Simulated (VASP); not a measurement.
# LiMg (R-3m) in VASP: further runs

The runs below take LiMg through single point, with PBEsol.

All numbers are computed with VASP 6.6.1; they aren't measurements. Logs are shortened: lines on timing, memory, paths and dates and some standing lists are left out, and cuts for length are marked.

## 1. The cell of the first run

It takes space group R-3m (No. 166, trigonal). Conventional cell: a = 3.035 Å, b = 3.035 Å, c = 15.117 Å, α = 90.00°, β = 90.00°, γ = 120.00°. Li (site symmetry -3m) has 6 Li at 3.03 Å and 6 Mg at 3.07 Å within 4.0 Å. Mg (site symmetry -3m) has 6 Mg at 3.03 Å and 6 Li at 3.07 Å within 4.0 Å.

## 2. Single point, PBEsol (biaxial strain in the a-b plane: -2.0 %, then relaxed in part)

The input, INCAR:

```
SYSTEM = LiMg
ALGO = Fast ; EDIFF = 1E-6
ENCUT = 520 ; GGA = PS
ISIF = 2 ; ISMEAR = 0
LASPH = .True. ; LCHARG = .True.
LELF = .True. ; LREAL = .False.
LVHAR = .True. ; LWAVE = .False.
NBANDS = 16 ; NELM = 80
PREC = Accurate ; SIGMA = 0.1
```

The input, KPOINTS:

```
k-points
0
Gamma
  15 15 4
  0 0 0
```

The input, POSCAR:

```
LiMg
1.0
    3.0346683153      0.0000000000      0.0000000000
   -1.5173341576      2.6280998531      0.0000000000
    0.0000000000      0.0000000000     15.1166636443
Li Mg
3 3
Direct
    0.0000000000      0.0000000000      0.0000000000
    0.6666666667      0.3333333333      0.3333333333
    0.3333333333      0.6666666667      0.6666666667
    0.6666666667      0.3333333333      0.8333333333
    0.3333333333      0.6666666667      0.1666666667
    0.0000000000      0.0000000000      0.5000000000
```

Potentials or basis: VASP PAW PBE potentials, release 64 (Li_sv, Mg).

The run is started by

```
> cat potpaw_PBE.64/Li_sv/POTCAR potpaw_PBE.64/Mg/POTCAR > POTCAR
> mpirun -np 1 vasp_std > vasp.out
```

OUTCAR:

```text
SYSTEM = LiMg
   EDIFF = 1E-6
   ENCUT = 520
   GGA = PS
   ISIF = 2
   ISMEAR = 0
   LASPH = .True.
   LREAL = .False.
   NELM = 80
   PREC = Accurate

 ion  position               nearest neighbor table
   1  0.000  0.000  0.000-   4 3.07   5 3.07   5 3.07   4 3.07   4 3.07   5 3.07
   2  0.667  0.333  0.333-   5 3.07   5 3.07   5 3.07   6 3.07   6 3.07   6 3.07
   3  0.333  0.667  0.667-   4 3.07   4 3.07   4 3.07   6 3.07   6 3.07   6 3.07
   4  0.667  0.333  0.833-   3 3.07   3 3.07   3 3.07   1 3.07   1 3.07   1 3.07
   5  0.333  0.667  0.167-   2 3.07   2 3.07   2 3.07   1 3.07   1 3.07   1 3.07
   6  0.000  0.000  0.500-   2 3.07   3 3.07   3 3.07   2 3.07   2 3.07   3 3.07

  LATTYP: Found a hexagonal cell.
 ALAT       =     3.0346683153
 C/A-ratio  =     4.9813231871

  Lattice vectors:

 A1 = (   3.0346683153,   0.0000000000,   0.0000000000)
 A2 = (  -1.5173341576,   2.6280998531,   0.0000000000)
 A3 = (   0.0000000000,   0.0000000000,  15.1166636443)

Analysis of symmetry for initial positions (statically):
=====================================================================
 Subroutine PRICEL returns following result:

  LATTYP: Found a trigonal (rhomboedric) cell.
 ALAT       =     5.3348034957
 COS(alpha) =     0.8382085339

  Lattice vectors:

 A1 = (   1.5173341575,  -0.8760332843,  -5.0388878809)
 A2 = (  -1.5173341574,  -0.8760332845,  -5.0388878824)
 A3 = (  -0.0000000001,   1.7520665688,  -5.0388878809)

   3 primitive cells build up your supercell.

 Routine SETGRP: Setting up the symmetry group for a
 hexagonal supercell.

 Subroutine GETGRP returns: Found 12 space group operations
 (whereof 12 operations were pure point group operations)
 out of a pool of 24 trial point group operations.

The static configuration has the point symmetry D_3d.

Analysis of symmetry for dynamics (positions and initial velocities):
=====================================================================
 Subroutine PRICEL returns following result:

  LATTYP: Found a trigonal (rhomboedric) cell.
 ALAT       =     5.3348034957
 COS(alpha) =     0.8382085339

  Lattice vectors:

 A1 = (   1.5173341575,  -0.8760332843,  -5.0388878809)
 A2 = (  -1.5173341574,  -0.8760332845,  -5.0388878824)
 A3 = (  -0.0000000001,   1.7520665688,  -5.0388878809)

   3 primitive cells build up your supercell.

 Routine SETGRP: Setting up the symmetry group for a
 hexagonal supercell.

 Subroutine GETGRP returns: Found 12 space group operations
 (whereof 12 operations were pure point group operations)
 out of a pool of 24 trial point group operations.

The dynamic configuration has the point symmetry D_3d.

 Subroutine INISYM returns: Found 12 space group operations
 (whereof 12 operations are pure point group operations),
 and found     3 'primitive' translations

----------------------------------------------------------------------------------------

                                     Primitive cell

  volume of cell :      40.1872

  direct lattice vectors                    reciprocal lattice vectors
     1.517334157 -0.876033284 -5.038887881     0.329525304 -0.190251523 -0.066152163
    -1.517334157 -0.876033285 -5.038887882    -0.329525304 -0.190251523 -0.066152163
    -0.000000000  1.752066569 -5.038887881    -0.000000000  0.380503046 -0.066152163

  length of vectors
     5.334803496  5.334803497  5.334803496     0.386210664  0.386210664  0.386210664

  position of ions in fractional coordinates (direct lattice)
     0.000000000  0.000000000  0.000000000
     0.500000000  0.500000000  0.500000000

  ion indices of the primitive-cell ions
   primitive index   ion index
                 1           1
                 2           4

----------------------------------------------------------------------------------------

 KPOINTS: k-points

Automatic generation of k-mesh.
 Grid dimensions read from file:
 generate k-points for:   15   15    4

 Generating k-lattice:

  Cartesian coordinates                     Fractional coordinates (reciprocal lattice)
     0.021968354  0.012683435  0.000000000     0.066666667  0.000000000  0.000000000
     0.000000000  0.025366870  0.000000000     0.000000000  0.066666667  0.000000000
     0.000000000  0.000000000  0.016538041     0.000000000  0.000000000  0.250000000

  Length of vectors
     0.025366870  0.025366870  0.016538041

  Shift w.r.t. Gamma in fractional coordinates (k-lattice)
     0.000000000  0.000000000  0.000000000

 Subroutine IBZKPT returns following result:
 ===========================================

 Found    100 irreducible k-points:

 Following reciprocal coordinates:
            Coordinates               Weight
  0.000000  0.000000  0.000000      1.000000
  0.066667 -0.000000  0.000000      6.000000
  0.133333 -0.000000  0.000000      6.000000
  0.200000 -0.000000  0.000000      6.000000
  0.266667 -0.000000  0.000000      6.000000
  0.333333 -0.000000  0.000000      6.000000
[... 16 lines left out ...]
[... 71 lines left out ...]

 k-point     1 :       0.0000    0.0000    0.0000
  band No.  band energies     occupation
      1     -43.8124      2.00000
      2     -43.8124      2.00000
      3     -43.8124      2.00000
      4      -4.0170      2.00000
      5      -3.7034      2.00000
      6      -3.7034      2.00000
[... 8 lines left out ...]
     15      14.2269      0.00000
     16      14.2271      0.00000

 k-point     2 :       0.0667   -0.0000    0.0000
  band No.  band energies     occupation
      1     -43.8118      2.00000
      2     -43.8118      2.00000
      3     -43.8118      2.00000
      4      -3.9255      2.00000
      5      -3.6087      2.00000
      6      -3.6087      2.00000
[... 8 lines left out ...]
     15      13.0152      0.00000
     16      13.5355      0.00000

 k-point     3 :       0.1333   -0.0000    0.0000
  band No.  band energies     occupation
      1     -43.8101      2.00000
      2     -43.8101      2.00000
      3     -43.8100      2.00000
      4      -3.6517      2.00000
      5      -3.3257      2.00000
      6      -3.3257      2.00000
[... 8 lines left out ...]
     15      11.4781      0.00000
     16      11.5130      0.00000

 k-point     4 :       0.2000   -0.0000    0.0000
  band No.  band energies     occupation
      1     -43.8075      2.00000
      2     -43.8075      2.00000
      3     -43.8075      2.00000
      4      -3.1979      2.00000
      5      -2.8569      2.00000
      6      -2.8567      2.00000
[... 8 lines left out ...]
     15       9.4541      0.00000
     16      11.0901      0.00000

 k-point     5 :       0.2667   -0.0000    0.0000
  band No.  band energies     occupation
      1     -43.8046      2.00000
      2     -43.8045      2.00000
      3     -43.8045      2.00000
      4      -2.5680      2.00000
      5      -2.2072      2.00000
      6      -2.2062      2.00000
[... 8 lines left out ...]
     15       8.1320      0.00000
     16       9.5055      0.00000

 k-point     6 :       0.3333   -0.0000    0.0000
  band No.  band energies     occupation
      1     -43.8017      2.00000
      2     -43.8017      2.00000
      3     -43.8017      2.00000
      4      -1.7677      2.00000
      5      -1.3853      2.00000
      6      -1.3805      2.00000
[... 8 lines left out ...]
     15       7.9473      0.00000
     16       8.3247      0.00000
[... 267 lines left out ...]
 k-point    21 :       0.2000    0.2000    0.0000
  band No.  band energies     occupation
      1     -43.8010      2.00000
      2     -43.8010      2.00000
      3     -43.8010      2.00000
      4      -1.5887      2.00000
      5      -1.1998      2.00000
      6      -1.1998      2.00000
[... 8 lines left out ...]
     15       6.9522      0.00000
     16       8.0523      0.00000

 k-point    22 :       0.2667    0.2000    0.0000
  band No.  band energies     occupation
      1     -43.7990      2.00000
      2     -43.7989      2.00000
      3     -43.7989      2.00000
      4      -0.7120      2.00000
      5      -0.3064      2.00000
      6      -0.3008      2.00000
[... 8 lines left out ...]
     15       6.4114      0.00000
     16       6.9546      0.00000

 k-point    23 :       0.3333    0.2000    0.0000
  band No.  band energies     occupation
      1     -43.7975      2.00000
      2     -43.7975      2.00000
      3     -43.7975      2.00000
      4       0.3184      2.00000
      5       0.7118      2.00000
      6       0.7549      2.00000
[... 8 lines left out ...]
     15       5.8133      0.00000
     16       6.0153      0.00000

 k-point    24 :       0.4000    0.2000    0.0000
  band No.  band energies     occupation
      1     -43.7971      2.00000
      2     -43.7970      2.00000
      3     -43.7970      2.00000
      4       1.4628      2.00000
      5       1.4628      2.00000
      6       1.4685      2.00000
[... 8 lines left out ...]
     15       5.7204      0.00000
     16       6.4268      0.00000

 [... further k-points ...]
[... 5 lines left out ...]
  --------------------------------------------------------------------------------------
  -------------------------------------------------------------------------------------
  Total        1.1947208      1.1947208     -0.0288359      0.0000000      0.0000000     -0.0000000
  in kB       15.8769825     15.8769825     -0.3832087      0.0000000      0.0000000     -0.0000000
  external PRESSURE =      10.4569188 kB  Pullay stress =       0.0000000 kB

 VOLUME and BASIS-vectors are now :
 -----------------------------------------------------------------------------
  energy-cutoff  :      520.00
  volume of cell :      120.56
      direct lattice vectors                 reciprocal lattice vectors
     3.034668315  0.000000000  0.000000000     0.329525304  0.190251523  0.000000000
    -1.517334158  2.628099853  0.000000000     0.000000000  0.380503046  0.000000000
     0.000000000  0.000000000 15.116663644     0.000000000  0.000000000  0.066152163

 POSITION                                       TOTAL-FORCE (eV/Angst)
 -----------------------------------------------------------------------------------
      0.00000      0.00000      0.00000         0.000000      0.000000     -0.000000
      1.51733      0.87603      5.03889         0.000000     -0.000000      0.000000
     -0.00000      1.75207     10.07778         0.000000      0.000000     -0.000000
      1.51733      0.87603     12.59722        -0.000000      0.000000     -0.000000
     -0.00000      1.75207      2.51944        -0.000000      0.000000     -0.000000
      0.00000      0.00000      7.55833        -0.000000      0.000000     -0.000000
 -----------------------------------------------------------------------------------
    total drift:                                0.000000      0.000000      0.000000

  FREE ENERGIE OF THE ION-ELECTRON SYSTEM (eV)
  ---------------------------------------------------
  free  energy   TOTEN  =       -11.2500646991 eV

  energy  without entropy=      -11.2380734651  energy(sigma->0) =      -11.24406908
```

It took 2.6 min on 1 thread of Intel Xeon 6975P-C (Granite Rapids), shared host; peak memory 0.34 GiB.

What came out:

```
Free energy            : -11.2501 eV
Band gap on the k mesh : zero (an odd number of electrons rules out a gap without spin polarisation)
```

Caveat: the cell differs from its parent crystal (biaxial strain in the a-b plane: -2.0 %, then relaxed in part); the cutoff is under 1.25 times the usual one of these potentials, so pressure, stress and relaxed cells hold a basis-set (Pulay) error; the PAW data sets were made with another functional, which shifts forces and pressure a little.

[end of part 1 of 2]
